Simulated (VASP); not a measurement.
Input of a VASP 6.6.1 run:

The input INCAR:

```
ALGO     = Normal         # electronic algorithm
EDIFF    = 1E-6           # SCF threshold, eV
ENCUT    = 600            # plane-wave cutoff, eV
GGA_COMPAT= F            
ISIF     = 2              # what is computed and relaxed
ISMEAR   = 0              # smearing method
LASPH    = T              # aspherical terms in the spheres
LCHARG   = T              # write CHGCAR
LELF     = T              # ELF
LREAL    = F              # projectors in reciprocal space
LVHAR    = T            
LWAVE    = F              # write WAVECAR
NBANDS   = 11             # bands
NELM     = 120            # most SCF steps
PREC     = Accurate       # precision mode
SIGMA    = 0.01           # smearing width, eV
```

The input KPOINTS:

```
k-points
0
Gamma
  8 8 8
```

Contents of POSCAR:

```
BeSe
1.0
    0.0000000000      2.5534359578      2.5534359578
    2.5534359578      0.0000000000      2.5534359578
    2.5534359578      2.5534359578      0.0000000000
Be Se
1 1
Direct
    0.0000000000      0.0000000000      0.0000000000
    0.7500000000      0.7500000000      0.7500000000
```

Potentials or basis: VASP PAW LDA potentials, release 64 (Be, Se).

Launch:

```sh
$ cat potpaw_LDA.64/Be/POTCAR potpaw_LDA.64/Se/POTCAR > POTCAR
$ mpirun -np 1 vasp_std > vasp.out
```

Task: Estimate the band gap on the k mesh.

Result: 2.42 eV, indirect (least direct gap 4.35 eV).

Task: Predict the pressure.

Result: -0.9 GPa.

Caveat: the cell differs from its parent crystal (strain hydro of +0.005). A k mesh can miss the band edges.

Run time: the LDA single point behind this (2 atoms in its input) took 7.3 s (wall time) on one MPI rank of Intel Xeon Platinum 8488C (Sapphire Rapids). The host was shared, so the time is rough.
